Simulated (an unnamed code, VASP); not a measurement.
# Cross-check of C213N2 (H2 (N-V-N)- centre in diamond) between VASP and the unnamed code

Aim: how closely do two programs agree when they are given the same cell, functional and k mesh? The cell is taken from a series of runs on this material, whose earlier steps may have relaxed, scaled, displaced or heated it; both programs get it as it stands.

Program: the unnamed code. Level of theory: plane waves, with VASP 6.6.1 beside it; PBE. Results are calculated unless marked as measured.

## 1. Set-up

The cell holds 215 atoms: 213 C and 2 N. Its edges and angles: a = 10.715 Å, b = 10.715 Å, c = 10.715 Å, α = 90.0°, β = 90.0°, γ = 90.0°. It derives from C (C (Fd-3m)). Nearest the centre at fractional (0.444, 0.500, 0.500): N215 at 1.40 Å, N214 at 1.41 Å, C108 at 2.10 Å, C109 at 2.10 Å, C106 at 2.13 Å, C126 at 2.13 Å, C105 at 2.13 Å, C111 at 2.13 Å. The cell carries charge −1.

## 2. The unnamed code: single point, PBE

The unnamed code runs on its default PAW (the set named soft_2) files.

A single point takes one fixed geometry, so differences don't come from the geometry; what else differs is listed under the comparison.

The input, input.yaml:

```yaml
crystal:
  lattice:
    - [10.71474527, 0.0, 0.0]
    - [0.0, 10.71474527, 0.0]
    - [0.0, 0.0, 10.71474527]
  atoms:
    - { symbol: C, position: [-4.7299e-05, -1.9457e-05, 0.1667847] }
    - { symbol: C, position: [-4.7299e-05, 0.166675146, 9.0097e-05] }
    - { symbol: C, position: [0.166640296, -4.6839e-05, 6.2715e-05] }
    - { symbol: C, position: [0.1668451, 0.166887522, 0.166997076] }
    - { symbol: C, position: [0.083418297, 0.083461025, 0.250156944] }
    - { symbol: C, position: [0.083418297, 0.25004739, 0.083570579] }
    - { symbol: C, position: [0.250014825, 0.083437634, 0.083547188] }
    - { symbol: C, position: [0.250518622, 0.250451932, 0.250561486] }
    - { symbol: C, position: [0.000303637, -4.6839e-05, 0.500062715] }
    - { symbol: C, position: [0.000303121, 0.166853822, 0.333418981] }
    - { symbol: C, position: [0.166673479, 0.000117966, 0.333405618] }
    - { symbol: C, position: [0.166618535, 0.166544676, 0.500218315] }
    - { symbol: C, position: [0.083311429, 0.083280933, 0.583383454] }
    - { symbol: C, position: [0.083830672, 0.250410233, 0.4170073] }
    - { symbol: C, position: [0.250078193, 0.083483796, 0.416844269] }
    - { symbol: C, position: [0.249532584, 0.2493168, 0.583647642] }
    - { symbol: C, position: [-4.7299e-05, -7.422e-05, 0.833340731] }
    - { symbol: C, position: [-0.000177353, 0.166754156, 0.666685902] }
    - { symbol: C, position: [0.166673479, -0.000211643, 0.666719813] }
    - { symbol: C, position: [0.166528531, 0.166557514, 0.833458362] }
    - { symbol: C, position: [0.083255195, 0.083260056, 0.91675582] }
    - { symbol: C, position: [0.083112558, 0.249887451, 0.750128425] }
    - { symbol: C, position: [0.249831132, 0.083021103, 0.750163541] }
    - { symbol: C, position: [0.249831132, 0.249852336, 0.916994773] }
    - { symbol: C, position: [0.000303121, 0.333309427, 0.166963376] }
    - { symbol: C, position: [0.000303637, 0.499953161, 6.2715e-05] }
    - { symbol: C, position: [0.166673479, 0.333296064, 0.000227519] }
    - { symbol: C, position: [0.166618535, 0.500108761, 0.16665423] }
    - { symbol: C, position: [0.083830672, 0.416897747, 0.250519787] }
    - { symbol: C, position: [0.083311429, 0.5832739, 0.083390487] }
    - { symbol: C, position: [0.250078193, 0.416734715, 0.08359335] }
    - { symbol: C, position: [0.249532584, 0.583538088, 0.249426354] }
    - { symbol: C, position: [-4.5732e-05, 0.333524974, 0.500027098] }
    - { symbol: C, position: [-4.5732e-05, 0.499917544, 0.333634528] }
    - { symbol: C, position: [0.168244315, 0.334057335, 0.334166889] }
    - { symbol: C, position: [0.167281679, 0.499953161, 0.500062715] }
    - { symbol: C, position: [0.083453315, 0.41663482, 0.583381056] }
    - { symbol: C, position: [0.083453315, 0.583271503, 0.416744374] }
    - { symbol: C, position: [0.252720482, 0.418441476, 0.41855103] }
    - { symbol: C, position: [0.252720482, 0.581464846, 0.5815744] }
    - { symbol: C, position: [-0.000177353, 0.333329975, 0.833261721] }
    - { symbol: C, position: [-4.5732e-05, 0.499988779, 0.666490902] }
    - { symbol: C, position: [0.166419684, 0.333089457, 0.66692642] }
    - { symbol: C, position: [0.166618535, 0.499797562, 0.833471201] }
    - { symbol: C, position: [0.083311429, 0.416632423, 0.916734943] }
    - { symbol: C, position: [0.083830672, 0.583008576, 0.749605643] }
    - { symbol: C, position: [0.249532584, 0.416368235, 0.750699076] }
    - { symbol: C, position: [0.250078193, 0.583171607, 0.91653208] }
    - { symbol: C, position: [-0.000177353, 0.666576348, 0.166863709] }
    - { symbol: C, position: [-4.7299e-05, 0.833231177, 3.5333e-05] }
    - { symbol: C, position: [0.166673479, 0.666610259, -0.000102089] }
    - { symbol: C, position: [0.166528531, 0.833348808, 0.166667068] }
    - { symbol: C, position: [0.083112558, 0.750018871, 0.249997005] }
    - { symbol: C, position: [0.083255195, 0.916646266, 0.08336961] }
    - { symbol: C, position: [0.249831132, 0.750053987, 0.083130657] }
    - { symbol: C, position: [0.249831132, 0.916885219, 0.249961889] }
    - { symbol: C, position: [-4.5732e-05, 0.666381348, 0.500098333] }
    - { symbol: C, position: [-0.000177353, 0.833152167, 0.333439529] }
    - { symbol: C, position: [0.166419684, 0.666816866, 0.33319901] }
    - { symbol: C, position: [0.166618535, 0.833361647, 0.499907115] }
    - { symbol: C, position: [0.083830672, 0.749496089, 0.58311813] }
    - { symbol: C, position: [0.083311429, 0.916625389, 0.416741977] }
    - { symbol: C, position: [0.249532584, 0.750589522, 0.416477789] }
    - { symbol: C, position: [0.250078193, 0.916422527, 0.583281161] }
    - { symbol: C, position: [0.000303121, 0.666596895, 0.833162055] }
    - { symbol: C, position: [0.000303121, 0.833052501, 0.666706449] }
    - { symbol: C, position: [0.168244315, 0.665848988, 0.665958541] }
    - { symbol: C, position: [0.1668451, 0.833018801, 0.833128354] }
    - { symbol: C, position: [0.083418297, 0.749858933, 0.916554852] }
[... 13 lines left out ...]
    - { symbol: C, position: [0.333652472, 0.167453937, 0.334201208] }
    - { symbol: C, position: [0.499969946, 4.441e-06, 0.333472441] }
    - { symbol: C, position: [0.500009305, 0.166882659, 0.500075621] }
    - { symbol: C, position: [0.416626171, 0.083191978, 0.583421869] }
    - { symbol: C, position: [0.417763193, 0.251151937, 0.417684997] }
    - { symbol: C, position: [0.583341451, 0.083279748, 0.416701262] }
    - { symbol: C, position: [0.582108237, 0.251081069, 0.582529173] }
    - { symbol: C, position: [0.333229635, -0.000251752, 0.833278873] }
    - { symbol: C, position: [0.333156009, 0.166141934, 0.667028341] }
    - { symbol: C, position: [0.499969946, -9.8118e-05, 0.666652989] }
    - { symbol: C, position: [0.499868633, 0.166257275, 0.833758601] }
    - { symbol: C, position: [0.416637259, 0.08310389, 0.916911987] }
    - { symbol: C, position: [0.416469451, 0.248976174, 0.751039702] }
    - { symbol: C, position: [0.583224014, 0.083399593, 0.750011667] }
    - { symbol: C, position: [0.583224014, 0.25000421, 0.916616283] }
    - { symbol: C, position: [0.333652472, 0.334091654, 0.167563491] }
    - { symbol: C, position: [0.333363279, 0.499953161, 6.2715e-05] }
    - { symbol: C, position: [0.499969946, 0.333362887, 0.000113995] }
    - { symbol: C, position: [0.500009305, 0.499966067, 0.166992213] }
    - { symbol: C, position: [0.417763193, 0.417575443, 0.251261491] }
    - { symbol: C, position: [0.416626171, 0.583312315, 0.083301532] }
    - { symbol: C, position: [0.583341451, 0.416591708, 0.083389302] }
    - { symbol: C, position: [0.582108237, 0.582419619, 0.251190623] }
    - { symbol: C, position: [0.335079159, 0.334142473, 0.503440733] }
    - { symbol: C, position: [0.335079159, 0.503331179, 0.334252027] }
    - { symbol: C, position: [0.502071424, 0.333172633, 0.333282186] }
    - { symbol: "N", position: [0.411949251, 0.410134462, 0.589881414] }
    - { symbol: "N", position: [0.411949251, 0.58977186, 0.410244016] }
    - { symbol: C, position: [0.589888212, 0.407398873, 0.407508427] }
    - { symbol: C, position: [0.589888212, 0.59250745, 0.592617004] }
    - { symbol: C, position: [0.333156009, 0.332987535, 0.833873942] }
    - { symbol: C, position: [0.335079159, 0.496575143, 0.665873403] }
    - { symbol: C, position: [0.497045785, 0.333575946, 0.666439931] }
    - { symbol: C, position: [0.500009305, 0.499940256, 0.833133217] }
    - { symbol: C, position: [0.416626171, 0.416594007, 0.916823898] }
    - { symbol: C, position: [0.417763193, 0.582330879, 0.748863939] }
    - { symbol: C, position: [0.582108237, 0.417486704, 0.748934807] }
    - { symbol: C, position: [0.583341451, 0.583314615, 0.916736128] }
    - { symbol: C, position: [0.333156009, 0.666918788, 0.166251488] }
    - { symbol: C, position: [0.333229635, 0.83316932, -0.000142198] }
    - { symbol: C, position: [0.499969946, 0.666543435, 1.1435e-05] }
    - { symbol: C, position: [0.499868633, 0.833649047, 0.166366829] }
    - { symbol: C, position: [0.416469451, 0.750930148, 0.249085728] }
    - { symbol: C, position: [0.416637259, 0.916802433, 0.083213443] }
    - { symbol: C, position: [0.583224014, 0.749902113, 0.083509147] }
    - { symbol: C, position: [0.583224014, 0.916506729, 0.250113764] }
    - { symbol: C, position: [0.335079159, 0.665763849, 0.496684697] }
    - { symbol: C, position: [0.333156009, 0.833764389, 0.333097089] }
    - { symbol: C, position: [0.497045785, 0.666330377, 0.3336855] }
    - { symbol: C, position: [0.500009305, 0.833023663, 0.500049809] }
    - { symbol: C, position: [0.417763193, 0.748754385, 0.582440433] }
    - { symbol: C, position: [0.416626171, 0.916714344, 0.416703561] }
    - { symbol: C, position: [0.582108237, 0.748825253, 0.417596258] }
    - { symbol: C, position: [0.583341451, 0.916626575, 0.583424168] }
    - { symbol: C, position: [0.333652472, 0.665814668, 0.832561939] }
    - { symbol: C, position: [0.333652472, 0.832452385, 0.665924222] }
    - { symbol: C, position: [0.502071424, 0.66673369, 0.666843244] }
    - { symbol: C, position: [0.500187809, 0.834182976, 0.83429253] }
    - { symbol: C, position: [0.416787692, 0.749812847, 0.916514014] }
    - { symbol: C, position: [0.416787692, 0.91640446, 0.7499224] }
    - { symbol: C, position: [0.582755116, 0.751666224, 0.751775778] }
    - { symbol: C, position: [0.583193787, 0.917062906, 0.91717246] }
    - { symbol: C, position: [0.666696635, -0.000233419, 0.166696216] }
    - { symbol: C, position: [0.666696635, 0.166586662, -0.000123865] }
    - { symbol: C, position: [0.833315389, -4.6839e-05, 6.2715e-05] }
    - { symbol: C, position: [0.833341777, 0.166638865, 0.166748419] }
    - { symbol: C, position: [0.750012517, 0.08306001, 0.250031265] }
    - { symbol: C, position: [0.750012517, 0.249921711, 0.083169564] }
    - { symbol: C, position: [0.916632314, 0.083313149, 0.083422703] }
    - { symbol: C, position: [0.916776284, 0.250051915, 0.250161468] }
    - { symbol: C, position: [0.666509143, -4.6839e-05, 0.500062715] }
    - { symbol: C, position: [0.666665795, 0.166270917, 0.333118062] }
    - { symbol: C, position: [0.833284717, -0.000261126, 0.333378561] }
    - { symbol: C, position: [0.833782394, 0.16612377, 0.499785333] }
    - { symbol: C, position: [0.749805308, 0.083532829, 0.583217955] }
    - { symbol: C, position: [0.750669997, 0.248843166, 0.416976288] }
    - { symbol: C, position: [0.917077956, 0.083010168, 0.416856277] }
    - { symbol: C, position: [0.916409915, 0.250135866, 0.583242263] }
    - { symbol: C, position: [0.666696635, 0.000139741, 0.833429214] }
    - { symbol: C, position: [0.665866062, 0.1674078, 0.666427634] }
    - { symbol: C, position: [0.833284717, 0.000167449, 0.66674687] }
    - { symbol: C, position: [0.833113336, 0.166860551, 0.833155326] }
    - { symbol: C, position: [0.749978855, 0.083412267, 0.916603609] }
    - { symbol: C, position: [0.749521253, 0.250382261, 0.749633616] }
    - { symbol: C, position: [0.916542385, 0.083440664, 0.749967708] }
    - { symbol: C, position: [0.916542385, 0.250048169, 0.916575213] }
    - { symbol: C, position: [0.666665795, 0.333008508, 0.166380471] }
    - { symbol: C, position: [0.666509143, 0.499953161, 6.2715e-05] }
    - { symbol: C, position: [0.833284717, 0.333269007, -0.000151572] }
    - { symbol: C, position: [0.833782394, 0.499675779, 0.166233324] }
    - { symbol: C, position: [0.750669997, 0.416866734, 0.24895272] }
    - { symbol: C, position: [0.749805308, 0.583108401, 0.083642382] }
    - { symbol: C, position: [0.917077956, 0.416746723, 0.083119722] }
    - { symbol: C, position: [0.916409915, 0.583132709, 0.25024542] }
    - { symbol: C, position: [0.664914864, 0.334243602, 0.498242077] }
    - { symbol: C, position: [0.664914864, 0.498132523, 0.334353156] }
    - { symbol: C, position: [0.833248583, 0.333250214, 0.333359768] }
    - { symbol: C, position: [0.832217944, 0.499953161, 0.500062715] }
    - { symbol: C, position: [0.748276324, 0.417450292, 0.582565584] }
    - { symbol: C, position: [0.748276324, 0.58245603, 0.417559846] }
    - { symbol: C, position: [0.91638885, 0.416683242, 0.416792796] }
    - { symbol: C, position: [0.91638885, 0.58322308, 0.583332634] }
    - { symbol: C, position: [0.665866062, 0.333588242, 0.832608076] }
    - { symbol: C, position: [0.664914864, 0.5017738, 0.665772274] }
    - { symbol: C, position: [0.832378627, 0.333945349, 0.666070528] }
    - { symbol: C, position: [0.833782394, 0.500230543, 0.833892107] }
    - { symbol: C, position: [0.749805308, 0.416797921, 0.916483048] }
    - { symbol: C, position: [0.750669997, 0.583039588, 0.75117271] }
    - { symbol: C, position: [0.916409915, 0.416773613, 0.74988001] }
    - { symbol: C, position: [0.917077956, 0.5831596, 0.917005708] }
    - { symbol: C, position: [0.665866062, 0.666318081, 0.167517354] }
    - { symbol: C, position: [0.666696635, 0.83331966, 0.000249295] }
    - { symbol: C, position: [0.833284717, 0.666637316, 0.000277003] }
    - { symbol: C, position: [0.833113336, 0.833045772, 0.166970105] }
    - { symbol: C, position: [0.749521253, 0.749524062, 0.250491815] }
    - { symbol: C, position: [0.749978855, 0.916494055, 0.083521821] }
    - { symbol: C, position: [0.916542385, 0.749858154, 0.083550217] }
    - { symbol: C, position: [0.916542385, 0.916465659, 0.250157723] }
    - { symbol: C, position: [0.664914864, 0.66566272, 0.501883353] }
    - { symbol: C, position: [0.665866062, 0.832498522, 0.333697796] }
    - { symbol: C, position: [0.832378627, 0.665960974, 0.334054903] }
    - { symbol: C, position: [0.833782394, 0.833782553, 0.500340097] }
    - { symbol: C, position: [0.750669997, 0.751063156, 0.583149142] }
    - { symbol: C, position: [0.749805308, 0.916373494, 0.416907475] }
    - { symbol: C, position: [0.916409915, 0.749770457, 0.416883167] }
    - { symbol: C, position: [0.917077956, 0.916896154, 0.583269154] }
    - { symbol: C, position: [0.666665795, 0.666897815, 0.833744959] }
    - { symbol: C, position: [0.666665795, 0.833635405, 0.667007369] }
    - { symbol: C, position: [0.833248583, 0.666656108, 0.666765662] }
    - { symbol: C, position: [0.833341777, 0.833267458, 0.833377011] }
    - { symbol: C, position: [0.750012517, 0.749984612, 0.916955866] }
    - { symbol: C, position: [0.750012517, 0.916846312, 0.750094166] }
    - { symbol: C, position: [0.916776284, 0.749854408, 0.749963962] }
    - { symbol: C, position: [0.916632314, 0.916593173, 0.916702727] }
total_charge: -1
basis:
  ecutwfc: 420
  xc_grid: 2
hamiltonian:
  xc: pbe
kpoints:
  mp_grid: { grid: [1, 1, 1] }
magnetization:
  spin_polarized: true
  initial_magnetization: 1
  spin_locking: { lock_magnetization: hard }
scf:
  occupations: { method: fermi_dirac, width: 0.01 }
  max_iter: 120
  n_extra_bands: 20
  lower_state_search: "off"
output:
  forces: true
checkpoint:
  read: "../ground.run"
  write: "../ground_at_excited.run"
  compress: false
  write_wavefunctions: true
  write_every: 100000
```

Run with:

```bash
$ dft run input.yaml --threads 4 --pin off --max-ram 7536MiB --backend cpu --events-out ev --progress --plain --runs-dir out
```

Numbers of over 12 decimals in the logs are rounded to 6 here.

The log of the run:

```text
Warning: the band count 452 (scf.n_extra_bands) hosts the net moment |M| = 1.0000 μB (N_el = 863) but caps the reachable moment at 2·n_bands − N_el = 41.0000 μB, below the 647 bands that the automatic rule leaves for it — a moment growing past the seed, or the majority channel's smearing tail, pins there with fewer empty majority states than that count leaves; raise or omit scf.n_extra_bands unless the cap is intended
Warning: checkpoint.read: the run can stay near the saved state's solution: 215 site(s) moved relative to the saved geometry (max |Δs| = 5.740e-3 fractional); the SCF starts from the saved state under `checkpoint.density_extrapolation: transplant`, in force with no word given; its orbitals are not used off its sites. A run without `checkpoint.read` takes nothing of the state. A lower free energy from it at the same positions (and U, V and field ramp, if any), with starting moments typed, shows a solution that this start missed, and an equal or higher one rules none out (checkpoint.read, Limitations, in the input reference)
scf.n_extra_bands = 20 over 432 filled bands (N_el = 863.0): the run solves 452 bands
Engine: dft, x86_64-unknown-linux-gnu
Pseudopotentials: kind: paw
Pseudopotential: C, paw, valence charge 4, recommended cutoff 420 eV (normal), C.paw
Pseudopotential: N, paw, valence charge 5, recommended cutoff 420 eV (normal), N.paw
Functional definition: PBE
  parameter kappa = 0.804
  parameter beta = 0.066725
  exchange = pbe_x(kappa = kappa, mu = beta*pi^2/3)
  correlation = pbe_c(beta = beta)
Crystal: 215 atoms, lattice volume = 1230.115 Å³
Basis set: ecut = 420 eV, 23871 PW (Γ), exchange–correlation on 144×144×144 points (8 copies of the dense FFT grid, shifted against one another)
Bands: 452, of which v1, the nominal top of the filled ones, is band 432 counted from 1 (431 counted from 0)
Symmetry: 4 space group operations
Space group: Cmm2 (ITA 35), of the structure as read, at distance tolerance 1.1e-4 Å
Magnetic group: BNS 35.165 (UNI 263), of the structure as read, at distance tolerance 1.1e-4 Å
k-points: 1
Non-local potential: C, projectors of the file, l = 0: 2, l = 1: 2, l = 2: 1
Non-local potential: N, projectors of the file, l = 0: 2, l = 1: 2, l = 2: 1
PAW form: soft (Blöchl's): semilocal exchange-correlation on the pseudo side does not see the compensation charge
PAW one-centre angular grid: C, 110 points (default); XC on 64 Gauss nodes
PAW one-centre angular grid: N, 110 points (default); XC on 64 Gauss nodes
Initial density: read from a saved state, or passed on in memory by an earlier SCF of this step, an earlier step, the calling program or the single point that the run made first, carried with its atoms to this geometry
Starting moments: Σ|m| = 1 μB on 215 of 215 sites; this step starts from the density that it was given
Initial wavefunctions: pseudopotential atomic-orbital guess
Functional: x = pbe(κ = 0.804, μ = 0.219515), c = pbe(β = 0.066725)
iter 1 solved again at ethr=2.28e-5 eV; its pass at ethr=3.10e-3 eV (dr2=1.96e-1 eV) is discarded
SCF iter   1: F=—  HF=-54167.493742 eV  |F-HF|=—  |Δ(HF+E_count)|=         —  Δρ=2.94e-3 (↑2.94e-3 ↓2.36e-3)  dr2=1.98e-1  dr2_m=1.11e-2  M=1.000 μB ∫|m|=1.166 μB  β_m=0.30  ethr=2.28e-5  ⟨swp⟩=4.0  Hψ=6108  notcnv=0
preconditioner: auto → Resta (q_TF=auto, 2.572 Å⁻¹)  ε∞=6.2  [insulator: Δε(μ)=0.869 eV  Ē_g=13.595 eV  σ=0.010 eV  W_gap=1.00  n_scr=364 (ndim 8)  ℏωp=31.1 eV  f_vac=0.000  D(μ)=0.00/eV (n_scr^D=0)  ε∞_Penn≈6.2]
spin=Collinear: Resta preconditioning applied to the charge; magnetization (m = ρ↑ − ρ↓) channel mixes plain (no charge-response kernel on spin).
SCF iter   2: F=—  HF=-54167.468226 eV  |F-HF|=—  |Δ(HF+E_count)|=   2.55e-2  Δρ=2.07e-3 (↑2.07e-3 ↓1.65e-3)  dr2=9.32e-2  dr2_m=5.81e-3  M=1.000 μB ∫|m|=1.166 μB  β_m=0.63  ethr=2.28e-5  ⟨swp⟩=2.5  Hψ=1007  notcnv=0
SCF iter   3: F=—  HF=-54167.449423 eV  |F-HF|=—  |Δ(HF+E_count)|=   1.88e-2  Δρ=2.04e-4 (↑2.04e-4 ↓1.88e-4)  dr2=9.76e-4  dr2_m=7.52e-5  M=1.000 μB ∫|m|=1.169 μB  β_m=0.67  ethr=1.08e-5  ⟨swp⟩=3.5  Hψ=1824  notcnv=0
SCF iter   4: F=—  HF=-54167.449482 eV  |F-HF|=—  |Δ(HF+E_count)|=   5.91e-5  Δρ=7.08e-5 (↑7.08e-5 ↓6.99e-5)  dr2=1.36e-4  dr2_m=8.54e-6  M=1.000 μB ∫|m|=1.169 μB  β_m=0.77  ethr=1.13e-7  ⟨swp⟩=3.0  Hψ=1768  notcnv=0
SCF iter   5: F=—  HF=-54167.449533 eV  |F-HF|=—  |Δ(HF+E_count)|=   5.08e-5  Δρ=1.74e-5 (↑1.66e-5 ↓1.74e-5)  dr2=1.18e-5  dr2_m=2.95e-7  M=1.000 μB ∫|m|=1.170 μB  β_m=0.84  ethr=1.57e-8  ⟨swp⟩=3.0  Hψ=1773  notcnv=0
SCF iter   6: F=—  HF=-54167.451669 eV  |F-HF|=—  |Δ(HF+E_count)|=   2.14e-3  Δρ=4.57e-6 (↑4.57e-6 ↓4.34e-6)  dr2=7.29e-7  dr2_m=1.90e-8  M=1.000 μB ∫|m|=1.170 μB  β_m=0.92  ethr=1.36e-9  ⟨swp⟩=3.0  Hψ=1772  notcnv=0
iter 7 did not close the SCF: its close was put off for a magnetic moment that had not settled (scf_convergence_deferred on its scf_iter line)
[...]
atom 208  C      0.01313295     0.00241154     0.01696987
  atom 209  C      0.01313295     0.01696987     0.00241154
  atom 210  C     -0.00300217     0.00518283     0.00518283
  atom 211  C     -0.00342123     0.00029583     0.00029583
  atom 212  C      0.00261831     0.00361657    -0.00336273
  atom 213  C      0.00261831    -0.00336273     0.00361657
  atom 214  C      0.01148015     0.00035725     0.00035725
  atom 215  C      0.00284125    -0.00175436    -0.00175436
  max |Σ_I F_I| component: 1.41e-7 eV/Å
--- Band table (eV) ---
  k-point 0 ↑: bands = [... 428 lower, 12.9856, 13.5444, 14.7167, 15.3716, 17.2507, 17.2561, 17.2840, 17.2900, ... 16 higher]
  k-point 0 ↓: bands = [... 428 lower, 13.0063, 13.5459, 15.3223, 16.2227, 17.2530, 17.2577, 17.2926, 17.2959, ... 16 higher]
```

The job ended after 33 s (4 threads of Intel Xeon Platinum 8375C at 2.90GHz (Ice Lake), shared host; peak memory 3.5 GiB).

The column dr2 measures how far the density is from self-consistency, as an energy; F and HF (Harris–Foulkes) agree once it is small.

(Part 1 of 2 ends here.)

[Lines on the potential files, build, host, timing and source positions are cut from VASP's logs without a mark.]

[Logs are printed without paths, hosts, clocks, repeated set-up lines and the standing remarks that a program may print on its own settings, such as how far it seeks lower states.]

[Hosts, paths, dates, database ids (printed as entryN), source tags and the programs' standing remarks are cut or masked in the printed files.]

[VASP runs that did not converge can be left out without a line of their own.]
